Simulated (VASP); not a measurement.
# Ag (R-3m) in VASP: single point with PBE+D3(BJ)

Aim: the single point of Ag with PBE+D3(BJ).

Everything below comes from runs of VASP 6.6.1. Logs are shortened: lines on timing, memory, paths and dates and some standing lists are left out, and cuts for length are marked.

## 1. The cell of the first run

Symmetry: R-3m, No. 166, trigonal system. The conventional cell has a = 2.946 Å, b = 2.946 Å, c = 21.614 Å, α = 90.00°, β = 90.00°, γ = 120.00°. Within 3.9 Å of Ag (site symmetry -3m) lie 12 Ag at 2.94 to 2.95 Å. Ag (site symmetry 3m) has 12 Ag at 2.94 to 2.95 Å within 3.9 Å.

## 2. Single point, PBE+D3(BJ)

POSCAR

```
Ag
1.0
    1.4730471633      0.8504641762      7.2046500000
   -1.4730471633      0.8504641762      7.2046500000
    0.0000000000     -1.7009283525      7.2046500000
Ag
3
Direct
    0.0000000000      0.0000000000      0.0000000000
    0.7777190000      0.7777190000      0.7777190000
    0.2222810000      0.2222810000      0.2222810000
```

INCAR.step1

```
SYSTEM = Ag
ALGO     = Normal         ! electronic algorithm
EDIFF    = 1E-6           ! SCF threshold, eV
ENCUT    = 400            ! plane-wave cutoff, eV
GGA      = PE             ! functional
GGA_COMPAT= .FALSE.      
ISIF     = 2              ! what is computed and relaxed
ISMEAR   = 0              ! smearing method
ISYM     = 0            
IVDW     = 12             ! dispersion correction
LASPH    = .TRUE.         ! aspherical terms in the spheres
LCHARG   = .TRUE.         ! write CHGCAR
LMAXMIX  = 4              ! l up to which the mixer works
LORBIT   = 11             ! projections on sites
LREAL    = .FALSE.        ! projectors in reciprocal space
LWAVE    = .FALSE.        ! write WAVECAR
NBANDS   = 24             ! bands
NEDOS    = 2001           ! points of the DOS
NELM     = 120            ! most SCF steps
PREC     = Accurate       ! precision mode
SIGMA    = 0.1            ! smearing width, eV
```

KPOINTS.step1

```
k-points
0
G
  2 4 1
  0 0 0
```

INCAR.step2

```
SYSTEM = Ag
ALGO     = Normal         ! electronic algorithm
EDIFF    = 1E-6           ! SCF threshold, eV
ENCUT    = 400            ! plane-wave cutoff, eV
GGA      = PE             ! functional
GGA_COMPAT= .FALSE.      
ICHARG   = 11             ! starting density
ISIF     = 2              ! what is computed and relaxed
ISMEAR   = 0              ! smearing method
ISYM     = 0            
IVDW     = 12             ! dispersion correction
LASPH    = .TRUE.         ! aspherical terms in the spheres
LCHARG   = .FALSE.        ! write CHGCAR
LMAXMIX  = 4              ! l up to which the mixer works
LORBIT   = 11             ! projections on sites
LREAL    = .FALSE.        ! projectors in reciprocal space
LWAVE    = .FALSE.        ! write WAVECAR
NEDOS    = 2001           ! points of the DOS
NELM     = 120            ! most SCF steps
PREC     = Accurate       ! precision mode
SIGMA    = 0.1            ! smearing width, eV
```

KPOINTS.step2

```
k-points
0
G
  3 6 1
  0 0 0
```

Potentials or basis: VASP PAW PBE potentials, release 64 (Ag).

Command:

```console
$ cat potpaw_PBE.64/Ag/POTCAR > POTCAR
$ cp INCAR.step1 INCAR
$ cp KPOINTS.step1 KPOINTS
$ mpirun -np 1 vasp_std > vasp.out
$ cp INCAR.step2 INCAR
$ cp KPOINTS.step2 KPOINTS
$ mpirun -np 1 vasp_std > vasp.out
```

OUTCAR:

```text
SYSTEM = Ag
   EDIFF = 1E-6
   ENCUT = 400
   GGA = PE
   ICHARG = 11
   ISIF = 2
   ISMEAR = 0
   ISYM = 0
   IVDW = 12
   LASPH = .TRUE.
   LORBIT = 11
   LREAL = .FALSE.
   NELM = 120
   PREC = Accurate
 IVDW          = 12

 ion  position               nearest neighbor table
   1  0.000  0.000  0.000-   2 2.94   3 2.94   2 2.94   2 2.94   3 2.94   3 2.94
   2  0.778  0.778  0.778-   1 2.94   1 2.94   1 2.94   3 2.94   3 2.94   3 2.94
   3  0.222  0.222  0.222-   1 2.94   1 2.94   1 2.94   2 2.94   2 2.94   2 2.94

IMPORTANT INFORMATION: All symmetrisations will be switched off!
NOSYMM: (Re-)initialisation of all symmetry stuff for point group C_1.

----------------------------------------------------------------------------------------

                                     Primitive cell

  volume of cell :      54.1548

  direct lattice vectors                    reciprocal lattice vectors
     1.473047163  0.850464176  7.204650000     0.339432445  0.195971413  0.046266416
    -1.473047163  0.850464176  7.204650000    -0.339432445  0.195971413  0.046266416
     0.000000000 -1.700928353  7.204650000     0.000000000 -0.391942827  0.046266416

  length of vectors
     7.402711590  7.402711590  7.402711590     0.394664111  0.394664111  0.394664111

  position of ions in fractional coordinates (direct lattice)
     0.000000000  0.000000000  0.000000000
     0.777719000  0.777719000  0.777719000
     0.222281000  0.222281000  0.222281000

  ion indices of the primitive-cell ions
   primitive index   ion index
                 1           1
                 2           2
                 3           3

----------------------------------------------------------------------------------------

 KPOINTS: k-points

Automatic generation of k-mesh.
 Grid dimensions read from file:
 generate k-points for:    3    6    1

 Generating k-lattice:

  Cartesian coordinates                     Fractional coordinates (reciprocal lattice)
     0.113144148  0.065323804  0.015422139     0.333333333 -0.000000000 -0.000000000
    -0.056572074  0.032661902  0.007711069    -0.000000000  0.166666667 -0.000000000
     0.000000000 -0.391942827  0.046266416     0.000000000  0.000000000  1.000000000

  Length of vectors
     0.131554704  0.065777352  0.394664111

  Shift w.r.t. Gamma in fractional coordinates (k-lattice)
     0.000000000  0.000000000  0.000000000

 -----------------------------------------------------------------------------
|                                                                             |
|           W    W    AA    RRRRR   N    N  II  N    N   GGGG   !!!           |
|           W    W   A  A   R    R  NN   N  II  NN   N  G    G  !!!           |
|           W    W  A    A  R    R  N N  N  II  N N  N  G       !!!           |
|           W WW W  AAAAAA  RRRRR   N  N N  II  N  N N  G  GGG   !            |
|           WW  WW  A    A  R   R   N   NN  II  N   NN  G    G                |
|           W    W  A    A  R    R  N    N  II  N    N   GGGG   !!!           |
|                                                                             |
|     Your reciprocal lattice and k-lattice belong to different lattice       |
|     classes:                                                                |
|                                                                             |
|        The reciprocal lattice is rhombohedral (trigonal),                   |
|        whereas your k-lattice is triclinic.                                 |
|                                                                             |
|     Results are often still useful ...                                      |
|                                                                             |
 -----------------------------------------------------------------------------

 WARNING: IBZKPT: internal override: KBLOWUP is changed to .FALSE.
      ... skipping the blow-up phase ...

 Subroutine IBZKPT returns following result:
 ===========================================

 Found     10 irreducible k-points:

 Following reciprocal coordinates:
            Coordinates               Weight
  0.000000  0.000000  0.000000      1.000000
  0.333333 -0.000000  0.000000      2.000000
 -0.000000  0.166667  0.000000      2.000000
  0.333333  0.166667  0.000000      2.000000
 -0.333333  0.166667 -0.000000      2.000000
 -0.000000  0.333333  0.000000      2.000000
  0.333333  0.333333  0.000000      2.000000
 -0.333333  0.333333  0.000000      2.000000
 -0.000000  0.500000  0.000000      1.000000
  0.333333  0.500000  0.000000      2.000000
   k-points           NKPTS =     10   k-points in BZ     NKDIM =     10   number of bands    NBANDS=     20
   number of dos      NEDOS =   2001   number of ions     NIONS =      3
   total plane-waves  NPLWV = 110592
   dimension x,y,z NGX =    48 NGY =   48 NGZ =   48
   dimension x,y,z NGXF=    96 NGYF=   96 NGZF=   96
   ions per type =               3
   NGX,Y,Z   is equivalent  to a cutoff of  10.78, 10.78, 10.78 a.u.
   NGXF,Y,Z  is equivalent  to a cutoff of  21.56, 21.56, 21.56 a.u.
 SYSTEM =  Ag
   PREC   = accura    normal or accurate (medium, high low for compatibility)
   ISTART =      0    job   : 0-new  1-cont  2-samecut
   ICHARG =     11    charge: 1-file 2-atom 10-const
   ISPIN  =      1    spin polarized calculation?
   LNONCOLLINEAR =      F non collinear calculations
   LSORBIT =      F    spin-orbit coupling
   LASPH  =      T    aspherical Exc in radial PAW
   ENCUT  =  400.0 eV  29.40 Ry    5.42 a.u.  12.07 12.07 12.07*2*pi/ulx,y,z
   NELM   =    120;   NELMIN=  2; NELMDL=  0     # of ELM steps
   EDIFF  = 0.1E-05   stopping-criterion for ELM
   LREAL  =      F    real-space projection
   EDIFFG = 0.1E-04   stopping-criterion for IOM
   NSW    =      0    number of steps for IOM
   IBRION =     -1    ionic relax: 0-MD 1-quasi-New 2-CG
   NFREE  =      0    steps in history (QN), initial steepest desc. (CG)
   ISIF   =      2    stress and relaxation
   ISYM   =      0    0-nonsym 1-usesym 2-fastsym
   POTIM  = 0.5000    time-step for ionic-motion
   TEBEG  =    0.0;   TEEND  =   0.0 temperature during run
   PSTRESS=    0.0 pullay stress
   NELECT =      33.0000    total number of electrons
   NUPDOWN=      -1.0000    fix difference up-down
   EMIN   =  10.00;   EMAX   =-10.00  energy-range for DOS
   EFERMI =   0.00;   METHOD = LEGACY
   ISMEAR =     0;   SIGMA  =   0.10  broadening in eV -4-tet -1-fermi 0-gaus
   EFERMI_NEDOS =   21; number of points for ismear=-14 and -15
   IALGO  =     38    algorithm
   IMIX   =      4    mixing-type and parameters
     AMIX     =   0.40;   BMIX     =  1.00
     AMIX_MAG =   1.60;   BMIX_MAG =  1.00
  volume/ion in A,a.u.               =      18.05       121.82
  Fermi-wavevector in a.u.,A,eV,Ry     =   1.387929  2.622805 26.209536  1.926347
  Thomas-Fermi vector in A             =   2.512103
   LORBIT       =     11    0 simple, 1 ext, 2 COOP (PROOUT), +10 PAW based schemes
   GGA     = PE    functional components
   LHFCALC =     F    Hartree Fock is set to
   AEXX    =    0.0000 exact exchange contribution
   IVDW    =    12    specifies the selected vdW correction
   LEPSILON=     F    determine dielectric tensor
   LRPA    =     F    only Hartree local field effects (RPA)
 non-spin polarized calculation
 Gauss-broadening in eV      SIGMA  =   0.10
  energy-cutoff  :      400.00
  volume of cell :       54.15
 maximum number of plane-waves:       994

 number of electron      33.0000000 magnetization

 Free energy of the ion-electron system (eV)
  ---------------------------------------------------
  ext. energy  EPLUGINS =         0.00000000
  ---------------------------------------------------
  free energy    TOTEN  =        -8.21043870 eV

  energy without entropy =       -8.20328309  energy(sigma->0) =       -8.20686089

 E-fermi :   7.2513     XC(G=0): -11.8581

 val. band max:        7.1668275995   @ k =  -0.3333   0.1667  -0.0000
 cond. band min:       7.3300355274   @ k =   0.3333   0.5000   0.0000
 fundamental gap:      0.1632079279
 Fermi energy:         7.2513047948

 k-point     1 :       0.0000    0.0000    0.0000
  band No.  band energies     occupation
      1       0.3102      2.00000
      2       1.7404      2.00000
      3       1.7880      2.00000
      4       3.0680      2.00000
      5       3.0823      2.00000
      6       3.1651      2.00000
[... 12 lines left out ...]
     19      15.3351      0.00000
     20      15.3448      0.00000

 k-point     2 :       0.3333   -0.0000    0.0000
  band No.  band energies     occupation
      1       1.8500      2.00000
      2       2.0098      2.00000
      3       2.1831      2.00000
      4       2.3574      2.00000
      5       2.5236      2.00000
      6       3.2411      2.00000
[... 12 lines left out ...]
     19      13.9828      0.00000
     20      15.3889      0.00000

 k-point     3 :      -0.0000    0.1667    0.0000
  band No.  band energies     occupation
      1       1.0110      2.00000
      2       2.1540      2.00000
      3       2.1996      2.00000
      4       2.8299      2.00000
      5       2.9444      2.00000
      6       3.0313      2.00000
[... 12 lines left out ...]
     19      15.2126      0.00000
     20      16.5169      0.00000

 k-point     4 :       0.3333    0.1667    0.0000
  band No.  band energies     occupation
      1       2.0747      2.00000
      2       2.3501      2.00000
      3       2.4365      2.00000
      4       2.5626      2.00000
      5       2.7809      2.00000
      6       2.8288      2.00000
[... 107 lines left out ...]
 k-point     9 :      -0.0000    0.5000    0.0000
  band No.  band energies     occupation
      1       1.6663      2.00000
      2       1.8530      2.00000
      3       1.9129      2.00000
      4       2.2405      2.00000
      5       2.2751      2.00000
      6       3.1268      2.00000
[... 12 lines left out ...]
     19      12.3473      0.00000
     20      12.5598      0.00000

 k-point    10 :       0.3333    0.5000    0.0000
  band No.  band energies     occupation
      1       1.9806      2.00000
      2       2.1208      2.00000
      3       2.2457      2.00000
      4       2.4234      2.00000
      5       2.8245      2.00000
      6       2.9443      2.00000
[... 12 lines left out ...]
     19      12.9463      0.00000
     20      12.9990      0.00000

------------------------ aborting loop because EDIFF is reached ----------------------------------------

 Edisp (eV)   -1.66564

 E8    (eV) :    -0.7275

  FORCE on cell =-STRESS in cart. coord.  units (eV):
  Direction    XX          YY          ZZ          XY          YZ          ZX
  --------------------------------------------------------------------------------------
  -------------------------------------------------------------------------------------
  Total      -6.90735    -9.66059    -3.33333    -0.90941    -0.34537    -0.14573
  in kB    -204.35487  -285.80985   -98.61697   -26.90505   -10.21770    -4.31142
  external pressure =     -196.26 kB  Pullay stress =        0.00 kB

 VOLUME and BASIS-vectors are now :
 -----------------------------------------------------------------------------
  energy-cutoff  :      400.00
  volume of cell :       54.15
      direct lattice vectors                 reciprocal lattice vectors
     1.473047163  0.850464176  7.204650000     0.339432445  0.195971413  0.046266416
    -1.473047163  0.850464176  7.204650000    -0.339432445  0.195971413  0.046266416
     0.000000000 -1.700928353  7.204650000     0.000000000 -0.391942827  0.046266416

 POSITION                                       TOTAL-FORCE (eV/Angst)
 -----------------------------------------------------------------------------------
      0.00000      0.00000      0.00000        -0.000000     -0.000007     -0.000006
      0.00000     -0.00000     16.80958        -0.025307     -0.029632     -0.077859
      0.00000     -0.00000      4.80437         0.025307      0.029639      0.077864
 -----------------------------------------------------------------------------------
    total drift:                                0.000003      0.000018      0.000028

  FREE ENERGIE OF THE ION-ELECTRON SYSTEM (eV)
  ---------------------------------------------------
  free  energy   TOTEN  =        -9.8760778891 eV

  energy  without entropy=       -9.8689222822  energy(sigma->0) =       -9.87250009

 total charge

# of ion       s       p       d       tot
------------------------------------------
    1        0.411   0.269   9.146   9.826
    2        0.411   0.264   9.142   9.817
    3        0.411   0.264   9.142   9.817
--------------------------------------------------
tot          1.232   0.798  27.430  29.460
```

Wall time 86 s (1 thread of Intel Xeon 8259CL, shared host); peak memory 0.29 GiB.

What came out:

* Valence electrons inside the program's atomic spheres: Ag 9.83, 9.82 (each value once)
* Dispersion energy per atom: -0.555 eV

Caveat: the k points lie up to 1.09 Å⁻¹ apart.
